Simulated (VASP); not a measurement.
# ScPd (P4/mmm) in VASP: further runs

The runs below take ScPd through electric field gradients, with PBEsol.

Everything below comes from runs of VASP 6.6.1. Logs are shortened: lines on timing, memory, paths and dates and some standing lists are left out, and cuts for length are marked.

## Step 1: The cell of the first run

Symmetry: P4/mmm, No. 123, tetragonal system. Conventional cell: a = 3.217 Å, b = 3.217 Å, c = 3.283 Å, α = 90.00°, β = 90.00°, γ = 90.00°. Sc (site symmetry 4/mmm) has 8 Pd at 2.81 Å and 6 Sc at 3.22 to 3.28 Å within 3.7 Å. Pd (site symmetry 4/mmm) has 8 Sc at 2.81 Å and 6 Pd at 3.22 to 3.28 Å within 3.7 Å.

## Step 2: Electric field gradients, PBEsol (equal xx and yy strain of -2 %)

The input, INCAR:

```
SYSTEM = ScPd
  PREC = Accurate
  ENCUT = 520
  EDIFF = 1E-8
  ISMEAR = -1
  SIGMA = 0.05
  LREAL = .False.
  LASPH = .True.
  NELM = 80
  ALGO = Normal
  ISIF = 2
  LWAVE = .False.
  LCHARG = .False.
  GGA = PS
  LEFG = .True.
  NBANDS = 18
```

The input, KPOINTS:

```
Automatic mesh
0
Gamma
  12 12 12
  0 0 0
```

The input, POSCAR:

```
ScPd
1.0
    3.2173400000      0.0000000000      0.0000000000
    0.0000000000      3.2173400000      0.0000000000
    0.0000000000      0.0000000000      3.2830000000
Sc Pd
1 1
Direct
    0.5000000000      0.5000000000      0.5000000000
    0.0000000000      0.0000000000      0.0000000000
```

Potentials or basis: VASP PAW PBE potentials, release 64 (Sc_sv, Pd).

Command:

```
cat potpaw_PBE.64/Sc_sv/POTCAR potpaw_PBE.64/Pd/POTCAR > POTCAR
mpirun -np 1 vasp_std > vasp.out
```

OUTCAR:

```text
SYSTEM = ScPd
   PREC = Accurate
   ENCUT = 520
   EDIFF = 1E-8
   ISMEAR = -1
   LREAL = .False.
   LASPH = .True.
   NELM = 80
   ISIF = 2
   GGA = PS

 ion  position               nearest neighbor table
   1  0.500  0.500  0.500-   2 2.81   2 2.81   2 2.81   2 2.81   2 2.81   2 2.81   2 2.81   2 2.81

   2  0.000  0.000  0.000-   1 2.81   1 2.81   1 2.81   1 2.81   1 2.81   1 2.81   1 2.81   1 2.81

  LATTYP: Found a simple tetragonal cell.
 ALAT       =     3.2173400000
 C/A-ratio  =     1.0204081633

  Lattice vectors:

 A1 = (   3.2173400000,   0.0000000000,   0.0000000000)
 A2 = (   0.0000000000,   3.2173400000,   0.0000000000)
 A3 = (   0.0000000000,   0.0000000000,   3.2830000000)

Analysis of symmetry for initial positions (statically):
=====================================================================
 Subroutine PRICEL returns:
 Original cell was already a primitive cell.

 Routine SETGRP: Setting up the symmetry group for a
 simple tetragonal supercell.

 Subroutine GETGRP returns: Found 16 space group operations
 (whereof 16 operations were pure point group operations)
 out of a pool of 16 trial point group operations.

The static configuration has the point symmetry D_4h.

Analysis of symmetry for dynamics (positions and initial velocities):
=====================================================================
 Subroutine PRICEL returns:
 Original cell was already a primitive cell.

 Routine SETGRP: Setting up the symmetry group for a
 simple tetragonal supercell.

 Subroutine GETGRP returns: Found 16 space group operations
 (whereof 16 operations were pure point group operations)
 out of a pool of 16 trial point group operations.

The dynamic configuration has the point symmetry D_4h.

 Subroutine INISYM returns: Found 16 space group operations
 (whereof 16 operations are pure point group operations),
 and found     1 'primitive' translations

----------------------------------------------------------------------------------------

                                     Primitive cell

  volume of cell :      33.9832

  direct lattice vectors                    reciprocal lattice vectors
[... 121 lines left out ...]
 maximum number of plane-waves:       933
 NGX is ok and might be reduce to    24
   NGX = 11   NGY = 11   NGZ = 13

 number of electron      20.9999997 magnetization

 Free energy of the ion-electron system (eV)
  ---------------------------------------------------
  ext. energy  EPLUGINS =         0.00000000
  ---------------------------------------------------
  free energy    TOTEN  =       -14.33792665 eV

  energy without entropy =      -14.32527670  energy(sigma->0) =      -14.33160167

 E-fermi :   7.7581     XC(G=0): -12.0792

 val. band max:        7.7574309525   @ k =   0.0000   0.0000   0.4167
 cond. band min:       7.7582627637   @ k =   0.4167   0.3333   0.2500
 fundamental gap:      0.0008318112
 Fermi energy:         7.7581289446

 k-point     1 :       0.0000    0.0000    0.0000
  band No.  band energies     occupation
      1     -41.7783      2.00000
      2     -20.4040      2.00000
      3     -20.3855      2.00000
      4     -20.3855      2.00000
      5       0.7687      2.00000
      6       2.7941      2.00000
[... 481 lines left out ...]
      5       2.9220      2.00000
      6       3.0961      2.00000
[... 10 lines left out ...]
     17      16.2302      0.00000
     18      18.0822      0.00000

 [... further k-points ...]

------------------------ aborting loop because EDIFF is reached ----------------------------------------

  FORCE on cell =-STRESS in cart. coord.  units (eV):
  Direction    XX          YY          ZZ          XY          YZ          ZX
  --------------------------------------------------------------------------------------
  -------------------------------------------------------------------------------------
  Total        0.8737347      0.8737347      0.5758639      0.0000000      0.0000000      0.0000000
  in kB       41.1931830     41.1931830     27.1497396      0.0000000      0.0000000      0.0000000
  external PRESSURE =      36.5120352 kB  Pullay stress =       0.0000000 kB

 VOLUME and BASIS-vectors are now :
 -----------------------------------------------------------------------------
  energy-cutoff  :      520.00
  volume of cell :       33.98
      direct lattice vectors                 reciprocal lattice vectors
     3.217340000  0.000000000  0.000000000     0.310815767  0.000000000  0.000000000
     0.000000000  3.217340000  0.000000000     0.000000000  0.310815767  0.000000000
     0.000000000  0.000000000  3.283000000     0.000000000  0.000000000  0.304599452

 POSITION                                       TOTAL-FORCE (eV/Angst)
 -----------------------------------------------------------------------------------
      1.60867      1.60867      1.64150         0.000000      0.000000      0.000000
      0.00000      0.00000      0.00000         0.000000      0.000000      0.000000
 -----------------------------------------------------------------------------------
    total drift:                                0.000000      0.000000     -0.000000

  FREE ENERGIE OF THE ION-ELECTRON SYSTEM (eV)
  ---------------------------------------------------
  free  energy   TOTEN  =       -14.3379266465 eV

  energy  without entropy=      -14.3252766966  energy(sigma->0) =      -14.33160167

 Electric field gradients (V/A^2)
---------------------------------------------------------------------
 ion       V_xx      V_yy      V_zz      V_xy      V_xz      V_yz
---------------------------------------------------------------------
   1       0.596     0.596    -1.191    -0.000    -0.000    -0.000
   2      -1.137    -1.137     2.274    -0.000    -0.000     0.000
---------------------------------------------------------------------

 Electric field gradients after diagonalization (V/A^2)
 (convention: |V_zz| > |V_xx| > |V_yy|)
----------------------------------------------------------------------
 ion       V_xx      V_yy      V_zz     asymmetry (V_yy - V_xx)/ V_zz
----------------------------------------------------------------------
   1       0.596     0.596    -1.191       0.000
   2      -1.137    -1.137     2.274       0.000
----------------------------------------------------------------------

           NMR quadrupolar parameters

 Cq : quadrupolar parameter    Cq=e*Q*V_zz/h
 eta: asymmetry parameters     (V_yy - V_xx)/ V_zz
 Q  : nuclear electric quadrupole moment in mb (millibarn)
----------------------------------------------------------------------
 ion       Cq(MHz)       eta       Q (mb)
----------------------------------------------------------------------
   1      -0.003       0.000       1.000
   2       0.005       0.000       1.000
----------------------------------------------------------------------
```

Wall time 29 s (1 thread of Intel Xeon 6975P-C (Granite Rapids), shared host); peak memory 0.24 GiB.

What came out:

```
Free energy                             : -14.3379 eV
Pressure                                : 3.7 GPa
Band gap on the k mesh                  : zero (an odd number of electrons rules out a gap without spin polarisation)
Largest electric field gradient by atom : Sc -1.2; Pd +2.3 V/Å²
```

Stress tensor (GPa, compression positive):
```
4.12 0.00 0.00
0.00 4.12 0.00
0.00 0.00 2.71
```

Electric field gradients, principal values (V/Å²):
| atom | least | middle | greatest (by size) |
| --- | --- | --- | --- |
| 1 Sc | 0.596 | 0.596 | -1.191 |
| 2 Pd | -1.137 | -1.137 | 2.274 |

Caveat: the cell differs from its parent crystal (equal xx and yy strain of -2 %); the cell stands under pressure; without QUAD_EFG the Cq values of the log hold for a quadrupole moment of 1 mb, not for the nuclei; the PAW data sets were made with another functional, which shifts forces and pressure a little.

## Step 3: Electric field gradients, PBEsol (equal xx and yy strain of -2 %)

The input, INCAR:

```
PREC     = Accurate       # precision mode
ENCUT    = 520            # plane-wave cutoff, eV
EDIFF    = 1E-8           # SCF threshold, eV
ISMEAR   = -1             # smearing method
SIGMA    = 0.05           # smearing width, eV
LREAL    = F              # projectors in reciprocal space
LASPH    = T              # aspherical terms in the spheres
NELM     = 80             # most SCF steps
ALGO     = Normal         # electronic algorithm
ISIF     = 2              # what is computed and relaxed
LWAVE    = F              # write WAVECAR
LCHARG   = F              # write CHGCAR
GGA      = PS             # functional
LEFG     = T            
NBANDS   = 18             # bands
```

The input, KPOINTS:

```
regular mesh
0
Gamma
  12 12 12
```

POSCAR is that of step 2.

Potentials or basis: VASP PAW PBE potentials, release 64 (Sc_sv, Pd).

Command:

```
cat potpaw_PBE.64/Sc_sv/POTCAR potpaw_PBE.64/Pd/POTCAR > POTCAR
mpirun -np 1 vasp_std > vasp.out
```

OUTCAR:

```text
PREC = Accurate
   ENCUT = 520
   EDIFF = 1E-8
   ISMEAR = -1
   LREAL = F
   LASPH = T
   NELM = 80
   ISIF = 2
   GGA = PS

 ion  position               nearest neighbor table
   1  0.500  0.500  0.500-   2 2.81   2 2.81   2 2.81   2 2.81   2 2.81   2 2.81   2 2.81   2 2.81

   2  0.000  0.000  0.000-   1 2.81   1 2.81   1 2.81   1 2.81   1 2.81   1 2.81   1 2.81   1 2.81

  LATTYP: Found a simple tetragonal cell.
 ALAT       =     3.2173400000
 C/A-ratio  =     1.0204081633

  Lattice vectors:

 A1 = (   3.2173400000,   0.0000000000,   0.0000000000)
 A2 = (   0.0000000000,   3.2173400000,   0.0000000000)
 A3 = (   0.0000000000,   0.0000000000,   3.2830000000)

Analysis of symmetry for initial positions (statically):
=====================================================================
 Subroutine PRICEL returns:
 Original cell was already a primitive cell.

 Routine SETGRP: Setting up the symmetry group for a
[... 694 lines left out ...]
  volume of cell :       33.98
      direct lattice vectors                 reciprocal lattice vectors
     3.217340000  0.000000000  0.000000000     0.310815767  0.000000000  0.000000000
     0.000000000  3.217340000  0.000000000     0.000000000  0.310815767  0.000000000
     0.000000000  0.000000000  3.283000000     0.000000000  0.000000000  0.304599452

 POSITION                                       TOTAL-FORCE (eV/Angst)
 -----------------------------------------------------------------------------------
      1.60867      1.60867      1.64150         0.000000      0.000000      0.000000
      0.00000      0.00000      0.00000         0.000000      0.000000      0.000000
 -----------------------------------------------------------------------------------
    total drift:                                0.000000      0.000000     -0.000000

  FREE ENERGIE OF THE ION-ELECTRON SYSTEM (eV)
  ---------------------------------------------------
  free  energy   TOTEN  =       -14.3379266465 eV

  energy  without entropy=      -14.3252766966  energy(sigma->0) =      -14.33160167

 Electric field gradients (V/A^2)
---------------------------------------------------------------------
 ion       V_xx      V_yy      V_zz      V_xy      V_xz      V_yz
---------------------------------------------------------------------
   1       0.596     0.596    -1.191    -0.000    -0.000    -0.000
   2      -1.137    -1.137     2.274    -0.000    -0.000     0.000
---------------------------------------------------------------------

 Electric field gradients after diagonalization (V/A^2)
 (convention: |V_zz| > |V_xx| > |V_yy|)
----------------------------------------------------------------------
 ion       V_xx      V_yy      V_zz     asymmetry (V_yy - V_xx)/ V_zz
----------------------------------------------------------------------
   1       0.596     0.596    -1.191       0.000
   2      -1.137    -1.137     2.274       0.000
----------------------------------------------------------------------

           NMR quadrupolar parameters

 Cq : quadrupolar parameter    Cq=e*Q*V_zz/h
 eta: asymmetry parameters     (V_yy - V_xx)/ V_zz
 Q  : nuclear electric quadrupole moment in mb (millibarn)
----------------------------------------------------------------------
 ion       Cq(MHz)       eta       Q (mb)
----------------------------------------------------------------------
   1      -0.003       0.000       1.000
   2       0.005       0.000       1.000
----------------------------------------------------------------------
```

stdout:

```text
POSCAR found type information on POSCAR ScPd
 POSCAR found :  2 types and       2 ions
 scaLAPACK will be used
 -----------------------------------------------------------------------------
|                                                                             |
|                                                                             |
|     You enforced a specific xc type in the INCAR file but a different       |
|     I HOPE YOU KNOW WHAT YOU ARE DOING!                                     |
|                                                                             |
 -----------------------------------------------------------------------------

 LDA part: xc-table for (Slater+PW92), standard interpolation
 POSCAR, INCAR and KPOINTS ok, starting setup
 FFT: planning ... GRIDC
 FFT: planning ... GRID_SOFT
 FFT: planning ... GRID
 WAVECAR not read
 entering main loop
ion   1

ion   2
```

Wall time 29 s (1 thread of Intel Xeon 6975P-C (Granite Rapids), shared host); peak memory 0.23 GiB.

What came out:

| Property | Result |
| --- | --- |
| Free energy | -14.3379 eV |
| Pressure | 3.7 GPa |
| Band gap on the k mesh | zero (an odd number of electrons rules out a gap without spin polarisation) |
| Largest electric field gradient by atom | Sc -1.2; Pd +2.3 V/Å² |

Electric field gradients, principal values (V/Å²):
```csv
atom,least,middle,greatest (by size)
1 Sc,0.596,0.596,-1.191
2 Pd,-1.137,-1.137,2.274
```

Caveat: the cell differs from its parent crystal (equal xx and yy strain of -2 %); the cell stands under pressure; without QUAD_EFG the Cq values of the log hold for a quadrupole moment of 1 mb, not for the nuclei; the PAW data sets were made with another functional, which shifts forces and pressure a little.
